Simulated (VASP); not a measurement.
# Ba2SO with PBE + D2: from relaxation to properties, part 2 of 2

What structure does Ba2SO take at this level, and what are its properties? The cell is invented: it takes the structure of COD entry 5910030, BaO (space group 225 there), with some of its atoms replaced by other elements, volume scaled by an estimate. It may not be a known or stable phase.

VASP 6.6.1, plane waves and PAW; the level of theory is named at each step.

So far, gap on the k-mesh (eV): step 3 (rough relaxation of the start cell, PBE with D2) 1.22; step 4 (full relaxation (PBE + D2), PBE with D2) 1.22; step 7 (density of states (PBE + D2), PBE with D2) 1.22; step 8 (electric field gradients (PBE + D2), PBE with D2) 1.22; step 10 (a semilocal run for the hybrid's start, PBE) 1.21.

## 11. Band structure (HSE06)

This step: HSE06; plane waves and PAW (Ba_sv, S, O); invented cell (VASP 6.6.1).

HSE06 mixes in a quarter of exact exchange at short range, at far higher cost; in semiconductors this cures much of the gap error, while metals seldom gain.

File INCAR:

```
SYSTEM = Ba2SO
PREC = Accurate
ENCUT = 520
EDIFF = 1E-06
NELM = 100
ISMEAR = -1
SIGMA = 0.05
LREAL = .FALSE.
ALGO = Normal
LHFCALC = .TRUE.
AEXX = 0.25
GGA = PE
HFSCREEN = 0.2
LASPH = .TRUE.
NBANDS = 22
PRECFOCK = Fast
LORBIT = 11
LWAVE = .FALSE.
LCHARG = .FALSE.
KPAR = 2
```

File POSCAR:

```
Ba2SO
1.0
    4.0317793806      0.0000000000      0.0000000000
    0.0000000000      4.0317793806      0.0000000000
    0.0000000000      0.0000000000      5.7089269196
Ba S O
2 1 1
Direct
    0.5000000000      0.5000000000      0.5000000000
    0.0000000000      0.0000000000      0.0000000000
    0.0000000000      0.0000000000      0.5000000000
    0.5000000000      0.5000000000      0.0000000000
```

File KPOINTS:

```
Automatic mesh
0
Gamma
4 4 3
0 0 0
```

File KPOINTS_OPT:

```
Line mode
6
Line-mode
Reciprocal
  0.00000000   0.00000000   0.00000000 GAMMA
  0.00000000   0.50000000   0.00000000 X

  0.00000000   0.50000000   0.00000000 X
  0.50000000   0.50000000   0.00000000 M

  0.50000000   0.50000000   0.00000000 M
  0.00000000   0.00000000   0.00000000 GAMMA

  0.00000000   0.00000000   0.00000000 GAMMA
  0.00000000   0.00000000   0.50000000 Z

  0.00000000   0.00000000   0.50000000 Z
  0.00000000   0.50000000   0.50000000 R

  0.00000000   0.50000000   0.50000000 R
  0.50000000   0.50000000   0.50000000 A

  0.50000000   0.50000000   0.50000000 A
  0.00000000   0.00000000   0.50000000 Z

  0.00000000   0.50000000   0.00000000 X
  0.00000000   0.50000000   0.50000000 R

  0.50000000   0.50000000   0.00000000 M
  0.50000000   0.50000000   0.50000000 A
```

Potentials, in the order of the species: Ba_sv, S and O (PBE family, release 64).

The run starts from files that an earlier step left in the folder.

Command:

```
> mpirun -np 2 vasp_std
```

Run time: 32 min. Hardware: 2 MPI ranks of Intel Xeon Platinum 8488C (Sapphire Rapids), shared host; peak memory 0.71 GiB.

The k-mesh is coarse for exact exchange; levels may shift by about 0.1 eV on a finer one. The PAW data sets were made with PBE, which is usual practice but a small mismatch for other functionals.

This step gave:

```
SCF cycles                        : 9
free energy (TOTEN)               : -23.74 eV
Fermi energy                      : 2.990 eV
least gap on mesh and path        : 2.326 eV
least direct gap on mesh and path : 2.349 eV
```

The electronic bands at the labelled points (eV, zero at the valence-band top; v1 is the highest filled band, c1 the lowest empty one):

| point | v4 | v3 | v2 | v1 | c1 | c2 | c3 | c4 |
| --- | --- | --- | --- | --- | --- | --- | --- | --- |
| Γ | -0.24 | -0.07 | -0.07 | -0.02 | 2.33 | 5.02 | 5.13 | 5.13 |
| 0.40 of the way | -0.65 | -0.49 | -0.36 | -0.13 | 3.48 | 4.93 | 5.46 | 5.87 |
| X | -1.45 | -1.12 | -0.59 | -0.32 | 5.09 | 6.56 | 6.77 | 6.80 |
| 0.40 of the way | -0.93 | -0.77 | -0.45 | -0.25 | 3.87 | 4.25 | 7.42 | 7.54 |
| M | -0.07 | -0.07 | 0.00 | 0.00 | 2.52 | 2.52 | 7.04 | 7.81 |
| 0.40 of the way | -0.34 | -0.28 | -0.19 | -0.16 | 3.16 | 4.52 | 6.51 | 6.87 |
| Γ | -0.24 | -0.07 | -0.07 | -0.02 | 2.33 | 5.02 | 5.13 | 5.13 |
| 0.40 of the way | -0.29 | -0.29 | -0.12 | -0.12 | 2.44 | 5.11 | 5.44 | 5.61 |
| Z | -0.37 | -0.37 | -0.22 | -0.22 | 2.75 | 4.40 | 6.17 | 6.47 |
| 0.40 of the way | -1.23 | -1.12 | -0.75 | -0.60 | 3.91 | 5.09 | 7.00 | 7.49 |
| R | -2.44 | -1.50 | -1.35 | -1.23 | 6.48 | 6.95 | 7.75 | 8.14 |
| 0.40 of the way | -1.61 | -1.24 | -1.04 | -0.88 | 5.99 | 6.05 | 6.72 | 7.16 |
| A | -0.28 | -0.28 | -0.19 | -0.19 | 4.83 | 4.83 | 6.27 | 6.27 |
| 0.40 of the way | -1.22 | -1.13 | -0.51 | -0.29 | 5.24 | 6.42 | 6.49 | 7.02 |
| Z | -0.37 | -0.37 | -0.22 | -0.22 | 2.75 | 4.40 | 6.17 | 6.47 |
| jump to X | -1.45 | -1.12 | -0.59 | -0.32 | 5.09 | 6.56 | 6.77 | 6.80 |
| 0.60 of the way | -2.15 | -1.41 | -1.19 | -1.02 | 6.03 | 6.48 | 7.55 | 7.82 |
| R | -2.44 | -1.50 | -1.35 | -1.23 | 6.48 | 6.95 | 7.75 | 8.15 |
| jump to M | -0.07 | -0.07 | 0.00 | 0.00 | 2.52 | 2.52 | 7.04 | 7.81 |
| 0.60 of the way | -0.23 | -0.23 | -0.12 | -0.12 | 3.69 | 3.69 | 7.66 | 7.75 |
| A | -0.28 | -0.28 | -0.19 | -0.19 | 4.83 | 4.83 | 6.27 | 6.27 |

Of the projections kept (Ba, S, O), the largest for each band there; the rest of the weight can lie on other orbitals:

| point | v4 | v3 | v2 | v1 | c1 | c2 | c3 | c4 |
| --- | --- | --- | --- | --- | --- | --- | --- | --- |
| Γ | S 0.50 | O 0.57 | O 0.57 | O 0.51 | Ba 1.00 | Ba 0.70 | Ba 1.00 | Ba 1.00 |
| X | O 0.85 | O 0.87 | S 0.70 | O 0.86 | Ba 0.79 | Ba 0.74 | Ba 0.66 | Ba 1.00 |
| M | O 0.75 | O 0.75 | S 0.54 | S 0.54 | Ba 1.00 | Ba 1.00 | Ba 0.85 | Ba 1.00 |
| Γ | S 0.50 | O 0.57 | O 0.57 | O 0.51 | Ba 1.00 | Ba 0.70 | Ba 1.00 | Ba 1.00 |
| Z | S 0.83 | S 0.83 | O 0.93 | O 0.93 | Ba 1.00 | Ba 1.00 | Ba 0.82 | Ba 1.00 |
| R | S 0.72 | O 0.77 | O 0.81 | O 0.85 | Ba 0.59 | Ba 0.63 | Ba 0.94 | Ba 0.85 |

The gap moves by +1.11 eV against PBE with D2, which ran on another mesh.

## 12. Electric field gradients (PBE + D2), try 2

This step: PBE with D2; plane waves and PAW (Ba_sv, S, O); invented cell (VASP 6.6.1).

File INCAR:

```
SYSTEM = Ba2SO
PREC = Accurate
ENCUT = 520
EDIFF = 1E-07
NELM = 100
ISMEAR = -1
SIGMA = 0.05
LREAL = .FALSE.
ALGO = Normal
GGA = PE
IVDW = 10
NBANDS = 22
LORBIT = 11
LWAVE = .FALSE.
LCHARG = .FALSE.
KPAR = 2
LEFG = .TRUE.
LASPH = .TRUE.
```

POSCAR is that of step 11.

File KPOINTS:

```
Automatic mesh
0
Gamma
5 5 3
0 0 0
```

Command:

```
> mpirun -np 2 vasp_std
```

Wall time 20 s (2 MPI ranks); peak memory 0.38 GiB; 38 s of CPU time.

This step gave:

```
SCF cycles                     : 16
free energy (TOTEN)            : -26.71 eV
Fermi energy                   : 3.360 eV
pressure                       : 0.08342 GPa
valence top at k               : 0, 0, 0
gap on the k-mesh              : 1.236 eV
least direct gap on the k-mesh : 1.236 eV
```

Electric field gradients, by row:

| atom | Vxx (V/Å²) | Vyy (V/Å²) | Vzz (V/Å²) | asymmetry |
| --- | --- | --- | --- | --- |
| Ba1 | -61.34 | -61.34 | 122.7 | 0 |
| Ba2 | 62.1 | 62.1 | -124.2 | 0 |
| S3 | 1.332 | 1.332 | -2.663 | 0 |
| O4 | -0.593 | -0.593 | 1.186 | 0 |

The largest gradient, -124.20 V/Å², sits on Ba2; times the quadrupole moment of a nucleus that has one, it gives the coupling that NMR and NQR see.

## 13. Outcome

```json
{"relaxed volume": "23.20 Å³/atom", "relaxed conventional cell a, b, c": "4.032, 4.032, 5.709 Å", "space group after relaxing, within 0.02 Å": "P4/mmm (No. 123)", "band gap": "1.22 eV, indirect (least direct gap of that run 1.24 eV)", "gap among the points of the DOS mesh alone, an upper bound": "1.22 eV", "largest field gradient Vzz": "123.77 V/Å² on Ba1", "bulk modulus (Hill)": "85.9 GPa", "shear modulus (Hill)": "41.1 GPa", "Debye temperature from the elastic constants": "311 K", "highest zone-centre mode": "285 cm⁻¹", "imaginary zone-centre modes": "3, down to 109i cm⁻¹", "band gap (HSE06)": "2.33 eV, indirect (least direct gap of that run 2.35 eV)"}
```

**Reading.** With PBE + D2, Ba2SO relaxes to 23.20 Å³/atom in space group P4/mmm (held by the symmetry of the run) and has an indirect gap of 1.22 eV (2.33 eV with HSE06). Bands along the symmetry lines (PBE + D2): On this path the gap is indirect, 1.22 eV, with the valence top at M and the conduction bottom at Γ. The least direct gap is 1.24 eV. Elastic tensor by finite strains (PBE + D2): The highest mode in this list at Γ, 284.6 cm⁻¹, has its largest share on S (67 % of the kinetic energy). 3 modes are imaginary, down to 108.6i cm⁻¹: the energy falls along them. Band structure (HSE06): The path shows an indirect gap of 2.33 eV (valence top at M, conduction bottom at Γ). The least direct gap is 2.35 eV. The other levels ran on the cell relaxed with PBE + D2, and without spin-orbit coupling unless named. Spin-orbit coupling is left out, and with elements this heavy it would split and shift bands near the edges, and it can change the kind of a small gap. Imaginary modes at Γ mean that the cell would distort to a lower symmetry. No search among competing phases was made. All values are for a static lattice at zero temperature.

[Lines on the potential files, build, host, timing and source positions are cut from VASP's logs without a mark.]

[Logs are printed without paths, hosts, clocks, repeated set-up lines and the standing remarks that a program may print on its own settings, such as how far it seeks lower states.]

[Hosts, paths, dates, database ids (printed as entryN), source tags and the programs' standing remarks are cut or masked in the printed files.]

[A measured line is paired with the nearest computed mode of its activity, which favours agreement.]

[In band tables of VASP the shares of atoms and orbitals are scaled to a sum of 1 inside the atoms' spheres.]
